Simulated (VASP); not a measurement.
# Ta2O5 (I-42m) in VASP: further runs

Runs on Ta2O5. Level: r2SCAN. Tasks: single point.

Program: VASP 6.6.1. These are calculated values, not measurements. Logs are shortened: lines on timing, memory, paths and dates and some standing lists are left out, and cuts for length are marked.

**1. The cell of the first run**

Symmetry: I-42m, No. 121, tetragonal system. The conventional cell has a = 5.247 Å, b = 5.247 Å, c = 9.551 Å, α = 90.00°, β = 90.00°, γ = 90.00°. Within 2.5 Å of Ta (site symmetry 2mm) lie 5 O at 1.88 to 1.96 Å. Within 2.5 Å of O (site symmetry -42m) lie 2 Ta at 1.88 Å. O (site symmetry m) has 2 Ta at 1.91 to 1.96 Å within 2.5 Å.

**2. Single point, r2SCAN (atoms displaced along a vibrational mode)**

The input, POSCAR:

```
Ta2O5
1.0
   -2.6235558931      2.6235558931      4.7757106043
    2.6235558931     -2.6235558931      4.7757106043
    2.6235558931      2.6235558931     -4.7757106043
Ta O
2 5
Direct
    0.1972472311      0.1972472311      0.0000000000
    0.8027527689      0.8027527689      0.0000000000
    0.0000000000      0.0000000000      0.0000000000
    0.4893697574     -0.0335526699      0.0000000000
   -0.0335526699      0.4893697574      0.0000000000
    0.0335526699      0.0335526699      0.5229224273
    0.5106302426      0.5106302426      0.4770775727
```

The input, INCAR.step1:

```
SYSTEM = Ta2O5
PREC = Accurate ; ENCUT = 520
ISMEAR = 0 ; SIGMA = 0.05
LREAL = .False. ; LASPH = .True.
NELM = 100 ; NBANDS = 35
GGA = PE ; ALGO = Normal
EDIFF = 1E-4 ; LWAVE = .True.
LCHARG = .False.
```

The input, INCAR.step2:

```
SYSTEM = Ta2O5
PREC = Accurate ; ENCUT = 520
EDIFF = 1E-6 ; ISMEAR = 0
SIGMA = 0.05 ; LREAL = .False.
LASPH = .True. ; NELM = 100
ALGO = Normal ; ISIF = 2
LWAVE = .False. ; LCHARG = .True.
METAGGA = R2SCAN ; LMIXTAU = .True.
LELF = .True. ; LVHAR = .True.
NBANDS = 35 ; ISTART = 1
```

The input, KPOINTS:

```
regular mesh
0
Gamma
  8 8 8
  0 0 0
```

Potentials or basis: VASP PAW PBE potentials, release 64 (Ta_pv, O).

The run is started by

```sh
$ cat potpaw_PBE.64/Ta_pv/POTCAR potpaw_PBE.64/O/POTCAR > POTCAR
$ cp INCAR.step1 INCAR
$ mpirun -np 1 vasp_std > vasp.out
$ cp INCAR.step2 INCAR
$ mpirun -np 1 vasp_std > vasp.out
```

OUTCAR:

```text
SYSTEM = Ta2O5
   PREC = Accurate
   ENCUT = 520
   EDIFF = 1E-6
   ISMEAR = 0
   LREAL = .False.
   LASPH = .True.
   NELM = 100
   ISIF = 2
   METAGGA = R2SCAN
   ISTART = 1

 ion  position               nearest neighbor table
   1  0.197  0.197  0.000-   3 1.88   6 1.91   7 1.91   4 1.96   5 1.96
   2  0.803  0.803  0.000-   3 1.88   4 1.91   5 1.91   7 1.96   6 1.96
   3  0.000  0.000  0.000-   1 1.88   2 1.88
   4  0.489  0.966  0.000-   2 1.91   1 1.96
   5  0.966  0.489  0.000-   2 1.91   1 1.96
   6  0.034  0.034  0.523-   1 1.91   2 1.96
   7  0.511  0.511  0.477-   1 1.91   2 1.96

  LATTYP: Found a body centered tetragonal cell.
 ALAT       =     5.2471117862
 C/A-ratio  =     1.8203197488

  Lattice vectors:

 A1 = (  -2.6235558931,   2.6235558931,   4.7757106043)
 A2 = (   2.6235558931,  -2.6235558931,   4.7757106043)
 A3 = (   2.6235558931,   2.6235558931,  -4.7757106043)

Analysis of symmetry for initial positions (statically):
=====================================================================
 Subroutine PRICEL returns:
 Original cell was already a primitive cell.

 Routine SETGRP: Setting up the symmetry group for a
 body centered tetragonal supercell.

 Subroutine GETGRP returns: Found  8 space group operations
 (whereof  8 operations were pure point group operations)
 out of a pool of 16 trial point group operations.

The static configuration has the point symmetry D_2d.

Analysis of symmetry for dynamics (positions and initial velocities):
=====================================================================
 Subroutine PRICEL returns:
 Original cell was already a primitive cell.

 Routine SETGRP: Setting up the symmetry group for a
 body centered tetragonal supercell.

 Subroutine GETGRP returns: Found  8 space group operations
 (whereof  8 operations were pure point group operations)
 out of a pool of 16 trial point group operations.

The dynamic configuration has the point symmetry D_2d.

 Subroutine INISYM returns: Found  8 space group operations
 (whereof  8 operations are pure point group operations),
 and found     1 'primitive' translations

----------------------------------------------------------------------------------------

                                     Primitive cell

  volume of cell :     131.4857

  direct lattice vectors                    reciprocal lattice vectors
    -2.623555893  2.623555893  4.775710604     0.000000000  0.190581036  0.104696461
     2.623555893 -2.623555893  4.775710604     0.190581036  0.000000000  0.104696461
     2.623555893  2.623555893 -4.775710604     0.190581036  0.190581036  0.000000000

  length of vectors
     6.047603064  6.047603064  6.047603064     0.217445350  0.217445350  0.269522286

  position of ions in fractional coordinates (direct lattice)
     0.197247231  0.197247231  0.000000000
     0.802752769  0.802752769  0.000000000
     0.000000000  0.000000000  0.000000000
     0.489369757  0.966447330  0.000000000
     0.966447330  0.489369757  0.000000000
     0.033552670  0.033552670  0.522922427
     0.510630243  0.510630243  0.477077573

  ion indices of the primitive-cell ions
   primitive index   ion index
                 1           1
                 2           2
                 3           3
                 4           4
                 5           5
                 6           6
                 7           7

----------------------------------------------------------------------------------------

 KPOINTS: regular mesh

Automatic generation of k-mesh.
 Grid dimensions read from file:
 generate k-points for:    8    8    8

 Generating k-lattice:

  Cartesian coordinates                     Fractional coordinates (reciprocal lattice)
     0.000000000  0.023822629  0.013087058     0.125000000  0.000000000 -0.000000000
     0.023822629  0.000000000  0.013087058     0.000000000  0.125000000 -0.000000000
     0.023822629  0.023822629  0.000000000     0.000000000  0.000000000  0.125000000

  Length of vectors
     0.027180669  0.027180669  0.033690286

  Shift w.r.t. Gamma in fractional coordinates (k-lattice)
     0.000000000  0.000000000  0.000000000

 Subroutine IBZKPT returns following result:
 ===========================================

 Found     59 irreducible k-points:

 Following reciprocal coordinates:
            Coordinates               Weight
  0.000000  0.000000  0.000000      1.000000
  0.125000  0.000000 -0.000000      8.000000
  0.250000  0.000000 -0.000000      8.000000
  0.375000  0.000000 -0.000000      8.000000
  0.500000  0.000000 -0.000000      4.000000
  0.125000  0.125000 -0.000000      8.000000
[... 16 lines left out ...]
  0.250000  0.125000  0.125000     16.000000
  0.375000  0.125000  0.125000      8.000000
 [... further k-points ...]
   k-points           NKPTS =     59   k-points in BZ     NKDIM =     59   number of bands    NBANDS=     35
   number of dos      NEDOS =    301   number of ions     NIONS =      7
   total plane-waves  NPLWV = 110592
   dimension x,y,z NGX =    48 NGY =   48 NGZ =   48
   dimension x,y,z NGXF=    96 NGYF=   96 NGZF=   96
   ions per type =               2   5
   NGX,Y,Z   is equivalent  to a cutoff of  13.19, 13.19, 13.19 a.u.
   NGXF,Y,Z  is equivalent  to a cutoff of  26.39, 26.39, 26.39 a.u.
 SYSTEM =  Ta2O5
   PREC   = accura    normal or accurate (medium, high low for compatibility)
   ISTART =      1    job   : 0-new  1-cont  2-samecut
   ICHARG =      0    charge: 1-file 2-atom 10-const
   ISPIN  =      1    spin polarized calculation?
   LNONCOLLINEAR =      F non collinear calculations
   LSORBIT =      F    spin-orbit coupling
   LASPH  =      T    aspherical Exc in radial PAW
   ENCUT  =  520.0 eV  38.22 Ry    6.18 a.u.  11.24 11.24 11.24*2*pi/ulx,y,z
   NELM   =    100;   NELMIN=  2; NELMDL=  0     # of ELM steps
   EDIFF  = 0.1E-05   stopping-criterion for ELM
   LREAL  =      F    real-space projection
   EDIFFG = 0.1E-04   stopping-criterion for IOM
   NSW    =      0    number of steps for IOM
   IBRION =     -1    ionic relax: 0-MD 1-quasi-New 2-CG
   NFREE  =      0    steps in history (QN), initial steepest desc. (CG)
   ISIF   =      2    stress and relaxation
   ISYM   =      2    0-nonsym 1-usesym 2-fastsym
   POTIM  = 0.5000    time-step for ionic-motion
   TEBEG  =    0.0;   TEEND  =   0.0 temperature during run
   PSTRESS=    0.0 pullay stress
   NELECT =      52.0000    total number of electrons
   NUPDOWN=      -1.0000    fix difference up-down
   EMIN   =  10.00;   EMAX   =-10.00  energy-range for DOS
   EFERMI =   0.00;   METHOD = LEGACY
   ISMEAR =     0;   SIGMA  =   0.05  broadening in eV -4-tet -1-fermi 0-gaus
   EFERMI_NEDOS =   21; number of points for ismear=-14 and -15
   IALGO  =     38    algorithm
   IMIX   =      4    mixing-type and parameters
     AMIX     =   0.40;   BMIX     =  1.00
     AMIX_MAG =   1.60;   BMIX_MAG =  1.00
  volume/ion in A,a.u.               =      18.78       126.76
  Fermi-wavevector in a.u.,A,eV,Ry     =   1.201664  2.270816 19.646765  1.443996
  Thomas-Fermi vector in A             =   2.337467
   LORBIT       =      0    0 simple, 1 ext, 2 COOP (PROOUT), +10 PAW based schemes
   METAGGA = R2SCAN    functional components
   LHFCALC =     F    Hartree Fock is set to
   AEXX    =    0.0000 exact exchange contribution
   IVDW    =     0    specifies the selected vdW correction
   LEPSILON=     F    determine dielectric tensor
   LRPA    =     F    only Hartree local field effects (RPA)
 non-spin polarized calculation
 Gauss-broadening in eV      SIGMA  =   0.05
  energy-cutoff  :      520.00
  volume of cell :      131.49
 maximum number of plane-waves:      3568
 NGX is ok and might be reduce to    48
   NGX = 23   NGY = 23   NGZ = 23

 number of electron      52.0000002 magnetization

 Free energy of the ion-electron system (eV)
  ---------------------------------------------------
  ext. energy  EPLUGINS =         0.00000000
  ---------------------------------------------------
  free energy    TOTEN  =      -147.55898210 eV

  energy without entropy =     -147.55898210  energy(sigma->0) =     -147.55898210

 E-fermi :  -0.3579     XC(G=0):  -8.6515

 val. band max:       -0.6684477172   @ k =   0.5000   0.5000   0.5000
 cond. band min:       1.6508858683   @ k =   0.0000   0.0000   0.0000
 fundamental gap:      2.3193335856
 Fermi energy:        -0.3578860514

 k-point     1 :       0.0000    0.0000    0.0000
  band No.  band energies     occupation
      1     -36.9410      2.00000
      2     -36.8201      2.00000
      3     -36.7078      2.00000
      4     -36.7078      2.00000
      5     -36.5730      2.00000
      6     -36.5730      2.00000
[... 27 lines left out ...]
     34       6.2800      0.00000
     35       6.2800      0.00000

 k-point     2 :       0.1250    0.0000   -0.0000
  band No.  band energies     occupation
      1     -36.9407      2.00000
      2     -36.8216      2.00000
      3     -36.7034      2.00000
      4     -36.7028      2.00000
      5     -36.5774      2.00000
      6     -36.5773      2.00000
[... 27 lines left out ...]
     34       6.1333      0.00000
     35       6.5122      0.00000

 k-point     3 :       0.2500    0.0000   -0.0000
  band No.  band energies     occupation
      1     -36.9398      2.00000
      2     -36.8249      2.00000
      3     -36.6914      2.00000
      4     -36.6897      2.00000
      5     -36.5896      2.00000
      6     -36.5891      2.00000
[... 27 lines left out ...]
     34       5.8050      0.00000
     35       6.8058      0.00000
[... 723 lines left out ...]
 k-point    23 :       0.2500    0.1250    0.1250
  band No.  band energies     occupation
      1     -36.9380      2.00000
      2     -36.8265      2.00000
      3     -36.7079      2.00000
      4     -36.6784      2.00000
      5     -36.6014      2.00000
      6     -36.5732      2.00000
[... 27 lines left out ...]
     34       5.8665      0.00000
     35       6.4886      0.00000

 k-point    24 :       0.3750    0.1250    0.1250
  band No.  band energies     occupation
      1     -36.9375      2.00000
      2     -36.8271      2.00000
      3     -36.6960      2.00000
      4     -36.6954      2.00000
      5     -36.5849      2.00000
      6     -36.5846      2.00000
[... 27 lines left out ...]
     34       5.6867      0.00000
     35       6.6358      0.00000

 [... further k-points ...]

------------------------ aborting loop because EDIFF is reached ----------------------------------------

  FORCE on cell =-STRESS in cart. coord.  units (eV):
  Direction    XX          YY          ZZ          XY          YZ          ZX
  --------------------------------------------------------------------------------------
  -------------------------------------------------------------------------------------
  Total       -2.3657282     -2.3657282      0.4440484      0.0000000      0.0000000      0.0000000
  in kB      -28.8268232    -28.8268232      5.4108095      0.0000000      0.0000000      0.0000000
  external PRESSURE =     -17.4142790 kB  Pullay stress =       0.0000000 kB

 VOLUME and BASIS-vectors are now :
 -----------------------------------------------------------------------------
  energy-cutoff  :      520.00
  volume of cell :      131.49
      direct lattice vectors                 reciprocal lattice vectors
    -2.623555893  2.623555893  4.775710604     0.000000000  0.190581036  0.104696461
     2.623555893 -2.623555893  4.775710604     0.190581036  0.000000000  0.104696461
     2.623555893  2.623555893 -4.775710604     0.190581036  0.190581036  0.000000000

 POSITION                                       TOTAL-FORCE (eV/Angst)
 -----------------------------------------------------------------------------------
      0.00000      0.00000      1.88399         0.000000      0.000000      0.665756
      0.00000      0.00000      7.66743         0.000000      0.000000     -0.665756
      0.00000      0.00000      0.00000         0.000000      0.000000      0.000000
      1.25164     -1.25164      6.95256        -0.072335      0.072335     -0.235870
     -1.25164      1.25164      6.95256         0.072335     -0.072335     -0.235870
      1.37192      1.37192     -2.17685         0.072335      0.072335      0.235870
      1.25164      1.25164      2.59886        -0.072335     -0.072335      0.235870
 -----------------------------------------------------------------------------------
    total drift:                               -0.000006     -0.000006     -0.000007

  FREE ENERGIE OF THE ION-ELECTRON SYSTEM (eV)
  ---------------------------------------------------
  free  energy   TOTEN  =      -147.5589821034 eV

  energy  without entropy=     -147.5589821034  energy(sigma->0) =     -147.55898210
```

Run time: 18 min. Hardware: 1 thread of Intel Xeon Platinum 8259CL at 2.50GHz (Skylake/Cascade Lake), shared host; peak memory 0.49 GiB.

What came out:

| Quantity | Value |
| --- | --- |
| Free energy | -147.5590 eV |
| Pressure | -1.7 GPa |
| Largest force | 0.666 eV/Å |
| Band gap on the k mesh | 2.32 eV (least direct gap 2.33 eV) |

Forces in eV/Å, atoms in the order of the input:
```
Ta   0.000  0.000  0.666
Ta   0.000  0.000 -0.666
O    0.000  0.000  0.000
O   -0.072  0.072 -0.236
O    0.072 -0.072 -0.236
O    0.072  0.072  0.236
O   -0.072 -0.072  0.236
```

Levels at points of the mesh, in eV from the valence-band top:
| k point | band 22 | band 23 | band 24 | band 25 | band 26 | band 27 | band 28 | band 29 | band 30 | band 31 |
| --- | --- | --- | --- | --- | --- | --- | --- | --- | --- | --- |
| (0.00, 0.00, 0.00) | -2.01 | -1.69 | -1.19 | -1.19 | -0.01 | 2.32 | 3.21 | 3.21 | 3.69 | 4.84 |
| (0.50, 0.00, 0.00) | -2.49 | -2.17 | -1.82 | -0.72 | -0.71 | 3.50 | 3.70 | 4.64 | 4.82 | 5.02 |
| (0.50, 0.50, 0.00) | -2.36 | -2.33 | -2.31 | -1.71 | -1.64 | 3.08 | 4.66 | 4.77 | 5.15 | 5.23 |
| (0.50, 0.50, 0.50) | -2.07 | -1.56 | -1.19 | -1.19 | 0.00 | 2.44 | 4.62 | 4.62 | 5.62 | 5.69 |

Caveat: the cell differs from its parent crystal (atoms displaced along a vibrational mode); the PAW data sets were made with another functional, which shifts forces and pressure a little; spin-orbit coupling is left out, which moves the levels of the heavy elements. A k mesh can miss the band edges.

(Part 1 of 2 ends here.)
